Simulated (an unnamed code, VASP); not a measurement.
**Cross-check of Ti9Al44O84 (glassy 29TiO2-71Al2O3 (mol %)) between VASP and the unnamed code**

Aim: how closely do two programs agree when they are given the same cell, functional and k mesh? The cell is taken from a series of runs on this material, whose earlier steps may have relaxed, scaled, displaced or heated it; both programs get it as it stands.

Main program and level: unnamed code; plane waves, with VASP 6.6.1 beside it; PBE.

## (1) The structure

The cell holds 137 atoms: 9 Ti, 44 Al and 84 O. Cell: a = 11.391 Å, b = 11.391 Å, c = 11.391 Å, α = 90.0°, β = 90.0°, γ = 90.0°. As first built, before any earlier steps moved the atoms or strained the cell (in the runner's words): 137 atoms (9 Ti, 44 Al, 84 O) placed at random at 3.12 g/cm^3, melted at 4000 K for 10 ps at fixed volume with the Morse and Coulomb pair potential with partial charges (Pedone, Malavasi, Menziani, Cormack and Segre, J. Phys. Chem. B 110, 11780 (2006)). Quenched from 4000 K to 300 K at 1000 K/ps and fixed volume, held 10 ps at zero pressure.

## (2) the unnamed code: single point, PBE

The unnamed code runs on its default PAW (the set named soft_2) files.

With cell and atoms fixed, the geometry can't cause a difference; cores, projectors, grids and the points listed under the comparison can.

The input, input.yaml:

```yaml
crystal:
  lattice:
    - [11.39091, 0.0, 0.0]
    - [0.0, 11.39091, 0.0]
    - [0.0, 0.0, 11.39091]
  atoms:
    - { symbol: Ti, position: [0.77142, 0.98231, 0.0334] }
    - { symbol: Ti, position: [0.52395, 0.71064, 0.83207] }
    - { symbol: Ti, position: [0.80556, 0.99821, 0.30622] }
    - { symbol: Ti, position: [0.36969, 0.83136, 0.54618] }
    - { symbol: Ti, position: [0.26555, 0.54168, 0.13012] }
    - { symbol: Ti, position: [0.56308, 0.22518, 0.30331] }
    - { symbol: Ti, position: [0.49103, 0.0845, 0.96042] }
    - { symbol: Ti, position: [0.37099, 0.62288, 0.35747] }
    - { symbol: Ti, position: [0.05993, 0.10959, 0.21009] }
    - { symbol: Al, position: [0.44054, 0.81311, 0.09733] }
    - { symbol: Al, position: [0.45946, 0.95026, 0.30626] }
    - { symbol: Al, position: [0.08002, 0.13389, 0.76527] }
    - { symbol: Al, position: [0.20745, 0.86344, 0.32088] }
    - { symbol: Al, position: [0.63413, 0.49456, 0.86042] }
    - { symbol: Al, position: [0.33274, 0.91764, 0.81776] }
    - { symbol: Al, position: [0.97366, 0.82796, 0.15664] }
    - { symbol: Al, position: [0.65578, 0.32024, 0.02218] }
    - { symbol: Al, position: [0.64792, 0.73053, 0.29612] }
    - { symbol: Al, position: [0.52437, 0.57918, 0.08536] }
    - { symbol: Al, position: [0.7511, 0.24285, 0.77325] }
    - { symbol: Al, position: [0.1864, 0.79122, 0.00517] }
    - { symbol: Al, position: [0.92773, 0.8966, 0.73613] }
    - { symbol: Al, position: [0.82069, 0.2723, 0.18007] }
    - { symbol: Al, position: [0.59871, 0.68228, 0.5415] }
    - { symbol: Al, position: [0.94025, 0.2115, 0.97059] }
    - { symbol: Al, position: [0.32446, 0.26064, 0.48623] }
    - { symbol: Al, position: [0.33791, 0.08747, 0.65383] }
    - { symbol: Al, position: [0.27567, 0.29343, 0.26629] }
    - { symbol: Al, position: [0.08056, 0.7989, 0.53321] }
    - { symbol: Al, position: [0.11094, 0.07275, 0.49535] }
[... 101 atom lines left out ...]
    - { symbol: O, position: [0.59098, 0.83772, 0.78628] }
    - { symbol: O, position: [0.9181, 0.68599, 0.20453] }
    - { symbol: O, position: [0.72992, 0.77916, 0.57225] }
    - { symbol: O, position: [0.30797, 0.93459, 0.66164] }
    - { symbol: O, position: [0.89512, 0.20022, 0.80881] }
    - { symbol: O, position: [0.22581, 0.16323, 0.20792] }
kpoints:
  mp_grid: { grid: [1, 1, 1] }
hamiltonian:
  xc: pbe
scf:
  occupations: { method: gaussian, width: 0.05 }
output:
  forces: true
  stress: true
  populations: true
  dos:
    method: { smearing: { sigma: 0.1 } }
    de: 0.1
    projected: { site_lists: { Al: [Al], O: [O], Ti: [Ti] } }
  eigenvalues: true
  write_density: true
  write_potential: true
  volumetric_format: npy
  elf: true
```

Launch:

```console
$ dft run input.yaml --threads 4 --pin off --max-ram 8192MiB --backend cpu --events-out ev --progress --plain --runs-dir out
```

Numbers of over 12 decimals in the logs are rounded to 6 here.

The program printed:

```text
Engine: dft, aarch64-unknown-linux-gnu
Pseudopotentials: kind: paw
Pseudopotential: Ti, paw, valence charge 12, recommended cutoff 420 eV (normal), Ti.paw
Pseudopotential: Al, paw, valence charge 3, recommended cutoff 420 eV (normal), Al.paw
Pseudopotential: O, paw, valence charge 6, recommended cutoff 420 eV (normal), O.paw
Functional definition: PBE
  parameter kappa = 0.804
  parameter beta = 0.066725
  exchange = pbe_x(kappa = kappa, mu = beta*pi^2/3)
  correlation = pbe_c(beta = beta)
Crystal: 137 atoms, lattice volume = 1478.003 Å³
Basis set: ecut = 420 eV, 28887 PW (Γ), exchange–correlation on 160×160×160 points (8 copies of the dense FFT grid, shifted against one another)
Bands: 509, of which v1, the nominal top of the filled ones, is band 372 counted from 1 (371 counted from 0)
Symmetry: 1 space group operations
Space group: P1 (ITA 1), of the structure as read, at distance tolerance 1.1e-4 Å
k-points: 1
Non-local potential: Ti, projectors of the file, l = 0: 3, l = 1: 2, l = 2: 3, l = 3: 1
Non-local potential: Al, projectors of the file, l = 0: 2, l = 1: 2, l = 2: 1
Non-local potential: O, projectors of the file, l = 0: 2, l = 1: 2, l = 2: 1
PAW form: soft (Blöchl's): semilocal exchange-correlation on the pseudo side does not see the compensation charge
PAW one-centre angular grid: Ti, 590 points (default); XC on 64 Gauss nodes
PAW one-centre angular grid: Al, 110 points (default); XC on 64 Gauss nodes
PAW one-centre angular grid: O, 110 points (default); XC on 64 Gauss nodes
Initial density: superposition of atomic densities (neutral atoms: chi_scale 0, normalization atom), corrected by the library's trained network
Initial wavefunctions: pseudopotential atomic-orbital guess
Functional: x = pbe(κ = 0.804, μ = 0.219515), c = pbe(β = 0.066725)
SCF iter   1: F=—  HF=-93992.834742 eV  |F-HF|=—  |Δ(HF+E_count)|=         —  Δρ=3.47e-3  dr2=1.55e-1  ethr=1.77e-3  ⟨swp⟩=6.0  Hψ=2212  notcnv=0  defer=34
preconditioner: auto → Resta (q_TF=auto, 2.433 Å⁻¹)  ε∞=4.3  [insulator: Δε(μ)=3.046 eV  Ē_g=13.884 eV  σ=0.050 eV  W_gap=1.00  n_scr=364 (ndim 8)  ℏωp=25.0 eV  f_vac=0.036  D(μ)=0.00/eV (n_scr^D=0)  ε∞_Penn≈4.3]
SCF iter   2: F=—  HF=-93992.822484 eV  |F-HF|=—  |Δ(HF+E_count)|=   1.23e-2  Δρ=1.82e-3  dr2=3.48e-2  ethr=2.08e-5  ⟨swp⟩=2.0  Hψ=745  notcnv=0  defer=122
SCF iter   3: F=—  HF=-93992.826316 eV  |F-HF|=—  |Δ(HF+E_count)|=   3.83e-3  Δρ=9.54e-4  dr2=1.45e-2  ethr=4.67e-6  ⟨swp⟩=2.0  Hψ=759  notcnv=0  defer=122
SCF iter   4: F=—  HF=-93992.827815 eV  |F-HF|=—  |Δ(HF+E_count)|=   1.50e-3  Δρ=4.99e-4  dr2=4.62e-3  ethr=1.95e-6  ⟨swp⟩=2.0  Hψ=753  notcnv=0  defer=122
SCF iter   5: F=—  HF=-93992.827337 eV  |F-HF|=—  |Δ(HF+E_count)|=   4.78e-4  Δρ=1.63e-4  dr2=4.25e-4  ethr=6.21e-7  ⟨swp⟩=2.0  Hψ=753  notcnv=0  defer=122
SCF iter   6: F=—  HF=-93992.827425 eV  |F-HF|=—  |Δ(HF+E_count)|=   8.79e-5  Δρ=1.05e-4  dr2=1.79e-4  ethr=5.71e-8  ⟨swp⟩=2.0  Hψ=753  notcnv=0  defer=122
SCF iter   7: F=—  HF=-93992.827428 eV  |F-HF|=—  |Δ(HF+E_count)|=   2.59e-6  Δρ=4.60e-5  dr2=3.49e-5  ethr=2.41e-8  ⟨swp⟩=2.0  Hψ=752  notcnv=0  defer=122
SCF iter   8: F=—  HF=-93992.827562 eV  |F-HF|=—  |Δ(HF+E_count)|=   1.34e-4  Δρ=1.74e-5  dr2=4.72e-6  ethr=4.70e-9  ⟨swp⟩=2.0  Hψ=881  notcnv=0  defer=120
SCF iter   9: F=—  HF=-93992.827565 eV  |F-HF|=—  |Δ(HF+E_count)|=   3.42e-6  Δρ=9.66e-6  dr2=1.66e-6  ethr=6.35e-10  ⟨swp⟩=2.0  Hψ=729  notcnv=0  defer=120
SCF iter  10: F=—  HF=-93992.827566 eV  |F-HF|=—  |Δ(HF+E_count)|=   7.79e-7  Δρ=6.02e-6  dr2=6.81e-7  ethr=2.23e-10  ⟨swp⟩=2.0  Hψ=747  notcnv=0  defer=120
SCF iter  11: F=-93992.827566 eV  HF=-93992.827566 eV  |F-HF|=2.40e-8  |Δ(HF+E_count)|=   1.20e-7  Δρ=2.31e-6  dr2=8.89e-8  ethr=1.34e-11  ⟨swp⟩=16.0  Hψ=4297  notcnv=0
SCF 1 converged in 11 iterations: F = -93992.827566 eV  dr2 = 8.89e-8
  greatest PAW one-centre occupation: 0.999 electrons in one spin orbital (limit 2), on the Ti atom at site 2 (counted from 0), in its partial waves of l = 0
SCF converged after 11 iterations
Free energy (F): -93992.827566 eV
Harris-Foulkes:  -93992.827566 eV  (|F-HF|=2.40e-8)
Internal energy: -93992.827566 eV  (E = F + TS)
E sigma→0 (E₀):  -93992.827566 eV
Fermi energy:    7.313373 eV
--- Per-component energies (eV) ---
  E_band       = -2773.445091
  E_kinetic    = 18537.035006
  E_local      = -47206.498782  (includes V_loc(G=0)·N_el)
  E_nonlocal   = 4486.164881
  E_hartree    = 18273.471209
  E_xc         = -8923.336664
  E_vxc        = -10412.028401  (∫ρ·V_xc dr)
  E_paw        = -43301.935966  (= ΣΔE_a)
  E_vpaw       = -4725.261449  (= ΣTr[D̂ρ^β])
  E_aug_tail   = 0.211702  (compensation charges beyond the density's cutoff)
  E_ewald      = -35857.938953
  E_smearing   = -0.000000  (= −TS)
  E_closure    = -0.000000  (closes the sum)
  Σ components = -93992.827566   (vs F -93992.827566, Δ=0.00e0)
--- Forces (eV/Å), atoms counted from 1 ---
[...]
atom 129  O      0.00737570    -0.00198478    -0.00297096
  atom 130  O      0.01492477     0.00229323     0.00334548
  atom 131  O      0.00097667    -0.00627046    -0.00120683
  atom 132  O     -0.00055448    -0.00908792     0.00759496
  atom 133  O      0.00266149     0.00583601    -0.00826039
  atom 134  O      0.00354667    -0.00167755    -0.00008809
  atom 135  O      0.00427757     0.00130786     0.00375893
  atom 136  O      0.00063029    -0.00164832     0.00360054
  atom 137  O     -0.00519142     0.00413048    -0.00072721
  max |Σ_I F_I| component: 1.69e-4 eV/Å
--- Stress (GPa, compression-positive) ---
        2.045304      -0.645231       0.775048
       -0.645234       5.702638       0.389376
        0.775053       0.389377       5.994995
  P = ⅓ Tr σ = 4.5810 GPa (45.810 kbar)
--- Band table (eV) ---
  k-point 0: bands = [... 368 lower, 5.7051, 5.7737, 5.7984, 5.8094, 8.8173, 8.9363, 9.0464, 9.2816, ... 133 higher]
--- Löwdin populations: 137 sites ---
  site symbol       q [e]
     0     Ti     10.6092
     1     Ti     10.5586
     2     Ti     10.5916
     3     Ti     10.5827
     4     Ti     10.5640
     5     Ti     10.5538
     6     Ti     10.5374
     7     Ti     10.5978
     8     Ti     10.5904
     9     Al      1.7004
    10     Al      1.6864
    11     Al      1.7012
    12     Al      1.6716
    13     Al      1.6778
    14     Al      1.6948
    15     Al      1.7267
    16     Al      1.6874
    17     Al      1.7125
    18     Al      1.7124
    19     Al      1.6480
    20     Al      1.6781
    21     Al      1.6451
    22     Al      1.7354
    23     Al      1.6880
[...]
129      O      6.6788
   130      O      6.8467
   131      O      6.5510
   132      O      6.8357
   133      O      6.7824
   134      O      6.7484
   135      O      6.8114
   136      O      6.7884
  spilling = 0.007022 (of n_electrons = 744.000000)
```

It took 35 s on 4 threads of Arm Neoverse V2, shared host; peak memory 2.2 GiB.

The column dr2 measures how far the density is from self-consistency, as an energy; F and HF (Harris–Foulkes) agree once it is small.

## (3) VASP: single point, PBE

The same cell, functional, mesh and smearing now go to VASP, with its own data sets.

Lines of VASP's logs that name or quote its potential files are left out.

The input, INCAR:

```
SYSTEM = Ti9Al44O84
PREC = Accurate
ENCUT = 600
EDIFF = 1E-06
NELM = 120
ISMEAR = 0
SIGMA = 0.05
LREAL = Auto
ALGO = Normal
GGA = PE
NBANDS = 467
LASPH = .TRUE.
LORBIT = 11
LWAVE = .FALSE.
LCHARG = .FALSE.
ISIF = 2
GGA_COMPAT = .FALSE.
EFERMI = MIDGAP
```

The input, POSCAR:

```
Ti9Al44O84
1.0
   11.3909100000      0.0000000000      0.0000000000
    0.0000000000     11.3909100000      0.0000000000
    0.0000000000      0.0000000000     11.3909100000
Ti Al O
9 44 84
Direct
    0.7714200000      0.9823100000      0.0334000000
    0.5239500000      0.7106400000      0.8320700000
    0.8055600000      0.9982100000      0.3062200000
    0.3696900000      0.8313600000      0.5461800000
    0.2655500000      0.5416800000      0.1301200000
    0.5630800000      0.2251800000      0.3033100000
    0.4910300000      0.0845000000      0.9604200000
    0.3709900000      0.6228800000      0.3574700000
    0.0599300000      0.1095900000      0.2100900000
    0.4405400000      0.8131100000      0.0973300000
    0.4594600000      0.9502600000      0.3062600000
    0.0800200000      0.1338900000      0.7652700000
    0.2074500000      0.8634400000      0.3208800000
    0.6341300000      0.4945600000      0.8604200000
    0.3327400000      0.9176400000      0.8177600000
    0.9736600000      0.8279600000      0.1566400000
    0.6557800000      0.3202400000      0.0221800000
    0.6479200000      0.7305300000      0.2961200000
    0.5243700000      0.5791800000      0.0853600000
    0.7511000000      0.2428500000      0.7732500000
    0.1864000000      0.7912200000      0.0051700000
    0.9277300000      0.8966000000      0.7361300000
    0.8206900000      0.2723000000      0.1800700000
    0.5987100000      0.6822800000      0.5415000000
    0.9402500000      0.2115000000      0.9705900000
    0.3244600000      0.2606400000      0.4862300000
    0.3379100000      0.0874700000      0.6538300000
    0.2756700000      0.2934300000      0.2662900000
    0.0805600000      0.7989000000      0.5332100000
    0.1109400000      0.0727500000      0.4953500000
[... 101 atom lines left out ...]
    0.5909800000      0.8377200000      0.7862800000
    0.9181000000      0.6859900000      0.2045300000
    0.7299200000      0.7791600000      0.5722500000
    0.3079700000      0.9345900000      0.6616400000
    0.8951200000      0.2002200000      0.8088100000
    0.2258100000      0.1632300000      0.2079200000
```

The input, KPOINTS:

```
Automatic mesh
0
Gamma
1 1 1
0 0 0
```

The projector-augmented-wave data sets are Ti_sv, Al and O (PBE family, release 64).

Launch:

```console
$ export OMP_NUM_THREADS=3
$ mpirun -np 1 vasp_gam
```

The program printed:

```text
[banner, memory and clock lines left out]
running    1 mpi-ranks, on    1 nodes
[...]
Offloading initialized ...    1 GPUs detected
[...]
LDA part: xc-table for (Slater+PW92), standard interpolation
 POSCAR, INCAR and KPOINTS ok, starting setup
[...]
entering main loop
       N       E                     dE             d eps       ncg     rms          rms(c)
DAV:   1     0.986749715603E+04    0.98675E+04   -0.45885E+05   934   0.189E+03
DAV:   2     0.289601493610E+03   -0.95779E+04   -0.89909E+04  1078   0.486E+02
DAV:   3    -0.113451263004E+04   -0.14241E+04   -0.13965E+04  1057   0.196E+02
DAV:   4    -0.122831377811E+04   -0.93801E+02   -0.93261E+02  1260   0.520E+01
[...]
DAV:  18    -0.104375876593E+04    0.27734E-05   -0.47791E-05  1284   0.181E-02    0.151E-02
DAV:  19    -0.104375876535E+04    0.57970E-06   -0.21287E-05  1012   0.123E-02    0.807E-03
DAV:  20    -0.104375876520E+04    0.14312E-06   -0.55869E-06  1028   0.765E-03
   1 F= -.10437588E+04 E0= -.10437588E+04  d E =0.000000E+00
```

Hardware: 1 × NVIDIA H100 80GB HBM3 (shared with other runs) with 1 MPI rank × 3 threads of AMD EPYC 7R13 (Zen 3), shared host.

From OUTCAR (step 3):

```text
  Total       16.9919618     51.1300509     54.1293029     -5.8472823      3.5241548      7.1106859
  in kB       18.4195427     55.4257458     58.6769802     -6.3385421      3.8202370      7.7080907
  external PRESSURE =      44.1740896 kB  Pullay stress =       0.0000000 kB

 POSITION                                       TOTAL-FORCE (eV/Angst)
 -----------------------------------------------------------------------------------
      8.78718     11.18940      0.38046         0.000595      0.001185     -0.068909
[...]
1.16985      5.48518      6.40830         0.003445     -0.004285      0.011451
      4.67210      3.20198      4.01883        -0.040275      0.002908      0.011471
      9.70004      4.92406      2.10003         0.012187      0.003247      0.008575
      2.11074      8.38815      7.16397        -0.025299     -0.002750      0.013423
      0.16335      8.12035      4.81004         0.002868     -0.006927     -0.022382
      8.99768      2.70819      0.34606         0.021485     -0.000939     -0.017034
      5.07602      0.29343      9.20021        -0.001880     -0.006853     -0.057265
     10.77694     10.97639      2.64702         0.050664     -0.039385     -0.036083
      0.30311      1.30141      7.04186        -0.000030      0.001300     -0.003204
      0.78039      3.49952      8.28768        -0.014044      0.001614      0.000914
     11.14703      2.57924      1.59928        -0.055638      0.067842     -0.041569
     10.20682      8.60105      9.08026         0.018354      0.004317     -0.006745
[...]
-----------------------------------------------------------------------------------
    total drift:                                0.020678      0.013928      0.063781

  FREE ENERGIE OF THE ION-ELECTRON SYSTEM (eV)
  ---------------------------------------------------
  free  energy   TOTEN  =     -1043.7587652042 eV

  energy  without entropy=    -1043.7587652042  energy(sigma->0) =    -1043.75876520

[... 3 further parts left out ...]
[key lines of the parts left out:]
E-fermi :   5.4685
```

The run ends at a pressure of 4.42 GPa, with forces up to 0.14 eV/Å.

## (4) Differences

Known differences besides the potentials themselves: the cutoff is 420 eV in the unnamed code and 600 eV in VASP (PREC = Accurate, projectors in real space). Total energies have different zeros and are not compared.

Both answers:

```csv
quantity,unnamed code,VASP,difference
pressure (GPa),4.58,4.42,+0.16
gap on the k mesh (eV),3.008,2.978,+0.030
```

Forces on 7 of the 137 atoms, those with the largest forces and the largest differences (eV/Å; atoms numbered as in POSCAR):

```csv
atom,"unnamed code x, y, z","VASP x, y, z"
Ti2,"0.021, -0.016, -0.024","-0.024, -0.127, -0.025"
Ti4,"-0.002, -0.002, 0.003","-0.096, -0.036, 0.040"
Ti5,"-0.009, -0.011, -0.006","-0.021, 0.103, -0.042"
O60,"0.003, 0.008, -0.001","0.060, 0.072, -0.065"
O120,"0.000, -0.005, -0.007","0.044, 0.100, 0.033"
O126,"0.003, -0.006, 0.014","-0.069, 0.036, 0.064"
O132,"-0.001, -0.009, 0.008","0.059, 0.127, -0.033"
```

The forces differ by 26 meV/Å r.m.s., where the r.m.s. force is 0.006 eV/Å in the unnamed code and 0.026 eV/Å in VASP: the atoms lie near their places of rest in the unnamed code, so a percentage would say little (all taken over all components). A gap on the mesh is an upper bound, since the band edges may lie between its points.

## (5) Summary of results

| Item | Value |
| --- | --- |
| r.m.s. force difference (single point, PBE) | 26 meV/Å |

The r.m.s. force difference is 26 meV/Å (single point, PBE), beyond the 12 meV/Å picked in this series as the mark of a large difference. What causes the difference of the single point, PBE pair stays open here. How closely two codes agree says nothing of how well the functional describes the real material.

[Lines on the potential files, build, host, timing and source positions are cut from VASP's logs without a mark.]

[Logs are printed without paths, hosts, clocks, repeated set-up lines and the standing remarks that a program may print on its own settings, such as how far it seeks lower states.]

[Hosts, paths, dates, database ids (printed as entryN), source tags and the programs' standing remarks are cut or masked in the printed files.]

[VASP runs that did not converge can be left out without a line of their own.]
